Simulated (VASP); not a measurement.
# TiRh (P4/mmm) in VASP: single point with r2SCAN

Aim: the single point of TiRh with r2SCAN.

All numbers are computed with VASP 6.6.1; they aren't measurements. Logs are shortened: lines on timing, memory, paths and dates and some standing lists are left out, and cuts for length are marked.

## (1) The cell of the first run

The structure is tetragonal, space group P4/mmm (No. 123). Conventional cell: a = 2.938 Å, b = 2.938 Å, c = 3.260 Å, α = 90.00°, β = 90.00°, γ = 90.00°. Within 3.5 Å of Ti (site symmetry 4/mmm) lie 8 Rh at 2.64 Å and 6 Ti at 2.94 to 3.26 Å. Rh (site symmetry 4/mmm) has 8 Ti at 2.64 Å and 6 Rh at 2.94 to 3.26 Å within 3.5 Å.

## (2) Single point, r2SCAN

The input, POSCAR:

```
TiRh
1.0
    2.9381496478      0.0000000000      0.0000000000
    0.0000000000      2.9381496478      0.0000000000
    0.0000000000      0.0000000000      3.2604547883
Ti Rh
1 1
Direct
    0.5000000000      0.5000000000      0.5000000000
    0.0000000000      0.0000000000      0.0000000000
```

The input, INCAR.step1:

```
PREC     = Accurate       # precision mode
ENCUT    = 680            # plane-wave cutoff, eV
ISMEAR   = -1             # smearing method
SIGMA    = 0.05           # smearing width, eV
LREAL    = False          # projectors in reciprocal space
LASPH    = True           # aspherical terms in the spheres
NELM     = 120            # most SCF steps
NBANDS   = 22             # bands
GGA      = PE             # functional
ALGO     = Normal         # electronic algorithm
EDIFF    = 1E-5           # SCF threshold, eV
LWAVE    = True           # write WAVECAR
LCHARG   = False          # write CHGCAR
GGA_COMPAT= False
```

The input, INCAR.step2:

```
PREC     = Accurate       # precision mode
ENCUT    = 680            # plane-wave cutoff, eV
EDIFF    = 1E-6           # SCF threshold, eV
ISMEAR   = -1             # smearing method
SIGMA    = 0.05           # smearing width, eV
LREAL    = False          # projectors in reciprocal space
LASPH    = True           # aspherical terms in the spheres
NELM     = 120            # most SCF steps
ALGO     = Normal         # electronic algorithm
ISIF     = 2              # what is computed and relaxed
LWAVE    = False          # write WAVECAR
LCHARG   = False          # write CHGCAR
METAGGA  = R2SCAN         # meta-GGA
LMIXTAU  = True         
NBANDS   = 22             # bands
ISTART   = 1            
GGA_COMPAT= False
```

The input, KPOINTS:

```
Automatic mesh
0
Gamma
  7 7 6
```

Potentials or basis: VASP PAW PBE potentials, release 64 (Ti_sv, Rh_sv_GW).

The run is started by

```console
$ cat potpaw_PBE.64/Ti_sv/POTCAR potpaw_PBE.64/Rh_sv_GW/POTCAR > POTCAR
$ cp INCAR.step1 INCAR
$ mpirun -np 1 vasp_std > vasp.out
$ cp INCAR.step2 INCAR
$ mpirun -np 1 vasp_std > vasp.out
```

OUTCAR:

```text
PREC = Accurate
   ENCUT = 680
   EDIFF = 1E-6
   ISMEAR = -1
   LREAL = False
   LASPH = True
   NELM = 120
   ISIF = 2
   METAGGA = R2SCAN
   ISTART = 1

 ion  position               nearest neighbor table
   1  0.500  0.500  0.500-   2 2.64   2 2.64   2 2.64   2 2.64   2 2.64   2 2.64   2 2.64   2 2.64

   2  0.000  0.000  0.000-   1 2.64   1 2.64   1 2.64   1 2.64   1 2.64   1 2.64   1 2.64   1 2.64

  LATTYP: Found a simple tetragonal cell.
 ALAT       =     2.9381496478
 C/A-ratio  =     1.1096966387

  Lattice vectors:

 A1 = (   2.9381496478,   0.0000000000,   0.0000000000)
 A2 = (   0.0000000000,   2.9381496478,   0.0000000000)
 A3 = (   0.0000000000,   0.0000000000,   3.2604547883)

Analysis of symmetry for initial positions (statically):
=====================================================================
 Subroutine PRICEL returns:
 Original cell was already a primitive cell.

 Routine SETGRP: Setting up the symmetry group for a
 simple tetragonal supercell.

 Subroutine GETGRP returns: Found 16 space group operations
 (whereof 16 operations were pure point group operations)
 out of a pool of 16 trial point group operations.

The static configuration has the point symmetry D_4h.

Analysis of symmetry for dynamics (positions and initial velocities):
=====================================================================
 Subroutine PRICEL returns:
 Original cell was already a primitive cell.

 Routine SETGRP: Setting up the symmetry group for a
 simple tetragonal supercell.

 Subroutine GETGRP returns: Found 16 space group operations
 (whereof 16 operations were pure point group operations)
 out of a pool of 16 trial point group operations.

The dynamic configuration has the point symmetry D_4h.

 Subroutine INISYM returns: Found 16 space group operations
 (whereof 16 operations are pure point group operations),
 and found     1 'primitive' translations

----------------------------------------------------------------------------------------

                                     Primitive cell

  volume of cell :      28.1466

  direct lattice vectors                    reciprocal lattice vectors
     2.938149648  0.000000000  0.000000000     0.340350261  0.000000000  0.000000000
     0.000000000  2.938149648  0.000000000     0.000000000  0.340350261  0.000000000
     0.000000000  0.000000000  3.260454788     0.000000000  0.000000000  0.306705679

  length of vectors
     2.938149648  2.938149648  3.260454788     0.340350261  0.340350261  0.306705679

  position of ions in fractional coordinates (direct lattice)
     0.500000000  0.500000000  0.500000000
     0.000000000  0.000000000  0.000000000

  ion indices of the primitive-cell ions
   primitive index   ion index
                 1           1
                 2           2

----------------------------------------------------------------------------------------

 KPOINTS: Automatic mesh

Automatic generation of k-mesh.
 Grid dimensions read from file:
 generate k-points for:    7    7    6

 Generating k-lattice:

  Cartesian coordinates                     Fractional coordinates (reciprocal lattice)
     0.048621466  0.000000000  0.000000000     0.142857143  0.000000000  0.000000000
     0.000000000  0.048621466  0.000000000     0.000000000  0.142857143  0.000000000
     0.000000000  0.000000000  0.051117613     0.000000000  0.000000000  0.166666667

  Length of vectors
     0.048621466  0.048621466  0.051117613

  Shift w.r.t. Gamma in fractional coordinates (k-lattice)
     0.000000000  0.000000000  0.000000000

 Subroutine IBZKPT returns following result:
 ===========================================

 Found     40 irreducible k-points:

 Following reciprocal coordinates:
            Coordinates               Weight
  0.000000  0.000000  0.000000      1.000000
  0.142857  0.000000  0.000000      4.000000
  0.285714  0.000000  0.000000      4.000000
  0.428571  0.000000  0.000000      4.000000
  0.142857  0.142857  0.000000      4.000000
  0.285714  0.142857  0.000000      8.000000
[... 16 lines left out ...]
  0.285714  0.000000  0.333333      8.000000
  0.428571  0.000000  0.333333      8.000000
 [... further k-points ...]
   k-points           NKPTS =     40   k-points in BZ     NKDIM =     40   number of bands    NBANDS=     22
   number of dos      NEDOS =    301   number of ions     NIONS =      2
   total plane-waves  NPLWV =  21952
   dimension x,y,z NGX =    28 NGY =   28 NGZ =   28
   dimension x,y,z NGXF=    56 NGYF=   56 NGZF=   56
   ions per type =               1   1
   NGX,Y,Z   is equivalent  to a cutoff of  15.84, 15.84, 14.28 a.u.
   NGXF,Y,Z  is equivalent  to a cutoff of  31.69, 31.69, 28.55 a.u.
 SYSTEM =  unknown system
   PREC   = accura    normal or accurate (medium, high low for compatibility)
   ISTART =      1    job   : 0-new  1-cont  2-samecut
   ICHARG =      0    charge: 1-file 2-atom 10-const
   ISPIN  =      1    spin polarized calculation?
   LNONCOLLINEAR =      F non collinear calculations
   LSORBIT =      F    spin-orbit coupling
   LASPH  =      T    aspherical Exc in radial PAW
   ENCUT  =  680.0 eV  49.98 Ry    7.07 a.u.   6.25  6.25  6.93*2*pi/ulx,y,z
   NELM   =    120;   NELMIN=  2; NELMDL=  0     # of ELM steps
   EDIFF  = 0.1E-05   stopping-criterion for ELM
   LREAL  =      F    real-space projection
[... 7 lines left out ...]
   TEBEG  =    0.0;   TEEND  =   0.0 temperature during run
   PSTRESS=    0.0 pullay stress
   NELECT =      29.0000    total number of electrons
   NUPDOWN=      -1.0000    fix difference up-down
   EMIN   =  10.00;   EMAX   =-10.00  energy-range for DOS
   EFERMI =   0.00;   METHOD = LEGACY
   ISMEAR =    -1;   SIGMA  =   0.05  broadening in eV -4-tet -1-fermi 0-gaus
   EFERMI_NEDOS =   21; number of points for ismear=-14 and -15
   IALGO  =     38    algorithm
   IMIX   =      4    mixing-type and parameters
     AMIX     =   0.40;   BMIX     =  1.00
     AMIX_MAG =   1.60;   BMIX_MAG =  1.00
  volume/ion in A,a.u.               =      14.07        94.97
  Fermi-wavevector in a.u.,A,eV,Ry     =   1.653480  3.124623 37.198255  2.733995
  Thomas-Fermi vector in A             =   2.741911
   LORBIT       =      0    0 simple, 1 ext, 2 COOP (PROOUT), +10 PAW based schemes
   METAGGA = R2SCAN    functional components
   LHFCALC =     F    Hartree Fock is set to
   AEXX    =    0.0000 exact exchange contribution
   IVDW    =     0    specifies the selected vdW correction
   LEPSILON=     F    determine dielectric tensor
   LRPA    =     F    only Hartree local field effects (RPA)
 non-spin polarized calculation
  energy-cutoff  :      680.00
  volume of cell :       28.15
 maximum number of plane-waves:      1148
 NGX is ok and might be reduce to    28
   NGX = 13   NGY = 13   NGZ = 13

 number of electron      28.9999997 magnetization

 Free energy of the ion-electron system (eV)
  ---------------------------------------------------
  ext. energy  EPLUGINS =         0.00000000
  ---------------------------------------------------
  free energy    TOTEN  =       -37.78841256 eV

  energy without entropy =      -37.76615674  energy(sigma->0) =      -37.77728465

 E-fermi :  11.2264     XC(G=0): -14.3690

 val. band max:       11.2013302822   @ k =   0.1429   0.1429   0.3333
 cond. band min:      11.2733406042   @ k =   0.2857   0.0000   0.1667
 fundamental gap:      0.0720103220
 Fermi energy:        11.2263693592

 k-point     1 :       0.0000    0.0000    0.0000
  band No.  band energies     occupation
      1     -70.2201      2.00000
      2     -48.6621      2.00000
      3     -37.2990      2.00000
      4     -37.2425      2.00000
      5     -37.2425      2.00000
      6     -23.8073      2.00000
[... 14 lines left out ...]
     21      21.8141      0.00000
     22      21.8141      0.00000

 k-point     2 :       0.1429    0.0000    0.0000
  band No.  band energies     occupation
      1     -70.2175      2.00000
      2     -48.6560      2.00000
      3     -37.2948      2.00000
      4     -37.2740      2.00000
      5     -37.2391      2.00000
      6     -23.8054      2.00000
[... 14 lines left out ...]
     21      20.1544      0.00000
     22      22.9384      0.00000

 k-point     3 :       0.2857    0.0000    0.0000
  band No.  band energies     occupation
      1     -70.2116      2.00000
      2     -48.6421      2.00000
      3     -37.3442      2.00000
      4     -37.2853      2.00000
      5     -37.2313      2.00000
      6     -23.9163      2.00000
[... 14 lines left out ...]
     21      22.7962      0.00000
     22      25.5732      0.00000

 k-point     4 :       0.4286    0.0000    0.0000
  band No.  band energies     occupation
      1     -70.2068      2.00000
      2     -48.6310      2.00000
      3     -37.4000      2.00000
      4     -37.2776      2.00000
      5     -37.2250      2.00000
      6     -24.0388      2.00000
[... 14 lines left out ...]
     21      25.9455      0.00000
     22      27.0482      0.00000

 k-point     5 :       0.1429    0.1429    0.0000
  band No.  band energies     occupation
      1     -70.2149      2.00000
      2     -48.6495      2.00000
      3     -37.2907      2.00000
      4     -37.2735      2.00000
      5     -37.2688      2.00000
      6     -23.8023      2.00000
[... 417 lines left out ...]
 k-point    22 :       0.1429    0.0000    0.3333
  band No.  band energies     occupation
      1     -70.2149      2.00000
      2     -48.6514      2.00000
      3     -37.3293      2.00000
      4     -37.2713      2.00000
      5     -37.2340      2.00000
      6     -23.9163      2.00000
[... 14 lines left out ...]
     21      23.5679      0.00000
     22      26.3284      0.00000

 k-point    23 :       0.2857    0.0000    0.3333
  band No.  band energies     occupation
      1     -70.2090      2.00000
      2     -48.6343      2.00000
      3     -37.3493      2.00000
      4     -37.3267      2.00000
      5     -37.2270      2.00000
      6     -23.9045      2.00000
[... 14 lines left out ...]
     21      20.9937      0.00000
     22      25.0352      0.00000

 k-point    24 :       0.4286    0.0000    0.3333
  band No.  band energies     occupation
      1     -70.2043      2.00000
      2     -48.6205      2.00000
      3     -37.4094      2.00000
      4     -37.3267      2.00000
      5     -37.2213      2.00000
      6     -24.0033      2.00000
[... 14 lines left out ...]
     21      20.7813      0.00000
     22      22.8432      0.00000

 [... further k-points ...]
[... 5 lines left out ...]
  --------------------------------------------------------------------------------------
  -------------------------------------------------------------------------------------
  Total        1.8854348      1.8854348      1.8937676      0.0000000      0.0000000     -0.0000000
  in kB      107.3238109    107.3238109    107.7981373      0.0000000      0.0000000     -0.0000000
  external PRESSURE =     107.4819197 kB  Pullay stress =       0.0000000 kB

 VOLUME and BASIS-vectors are now :
 -----------------------------------------------------------------------------
  energy-cutoff  :      680.00
  volume of cell :       28.15
      direct lattice vectors                 reciprocal lattice vectors
     2.938149648  0.000000000  0.000000000     0.340350261  0.000000000  0.000000000
     0.000000000  2.938149648  0.000000000     0.000000000  0.340350261  0.000000000
     0.000000000  0.000000000  3.260454788     0.000000000  0.000000000  0.306705679

 POSITION                                       TOTAL-FORCE (eV/Angst)
 -----------------------------------------------------------------------------------
      1.46907      1.46907      1.63023         0.000000      0.000000      0.000000
      0.00000      0.00000      0.00000         0.000000      0.000000      0.000000
 -----------------------------------------------------------------------------------
    total drift:                                0.000000      0.000000      0.000000

  FREE ENERGIE OF THE ION-ELECTRON SYSTEM (eV)
  ---------------------------------------------------
  free  energy   TOTEN  =       -37.7884125634 eV

  energy  without entropy=      -37.7661567356  energy(sigma->0) =      -37.77728465
```

Run time: 2.2 min. Hardware: 1 thread of Intel Xeon Platinum 8259CL at 2.50GHz (Skylake/Cascade Lake), shared host; peak memory 0.21 GiB.

Results:

* Free energy: -37.7884 eV
* Pressure: 10.7 GPa
* Band gap on the k mesh: zero (an odd number of electrons rules out a gap without spin polarisation)

Caveat: the cell stands under pressure; the PAW data sets were made with another functional, which shifts forces and pressure a little.

The gap in the log of VASP goes by the Fermi energy; the results here count the filled bands.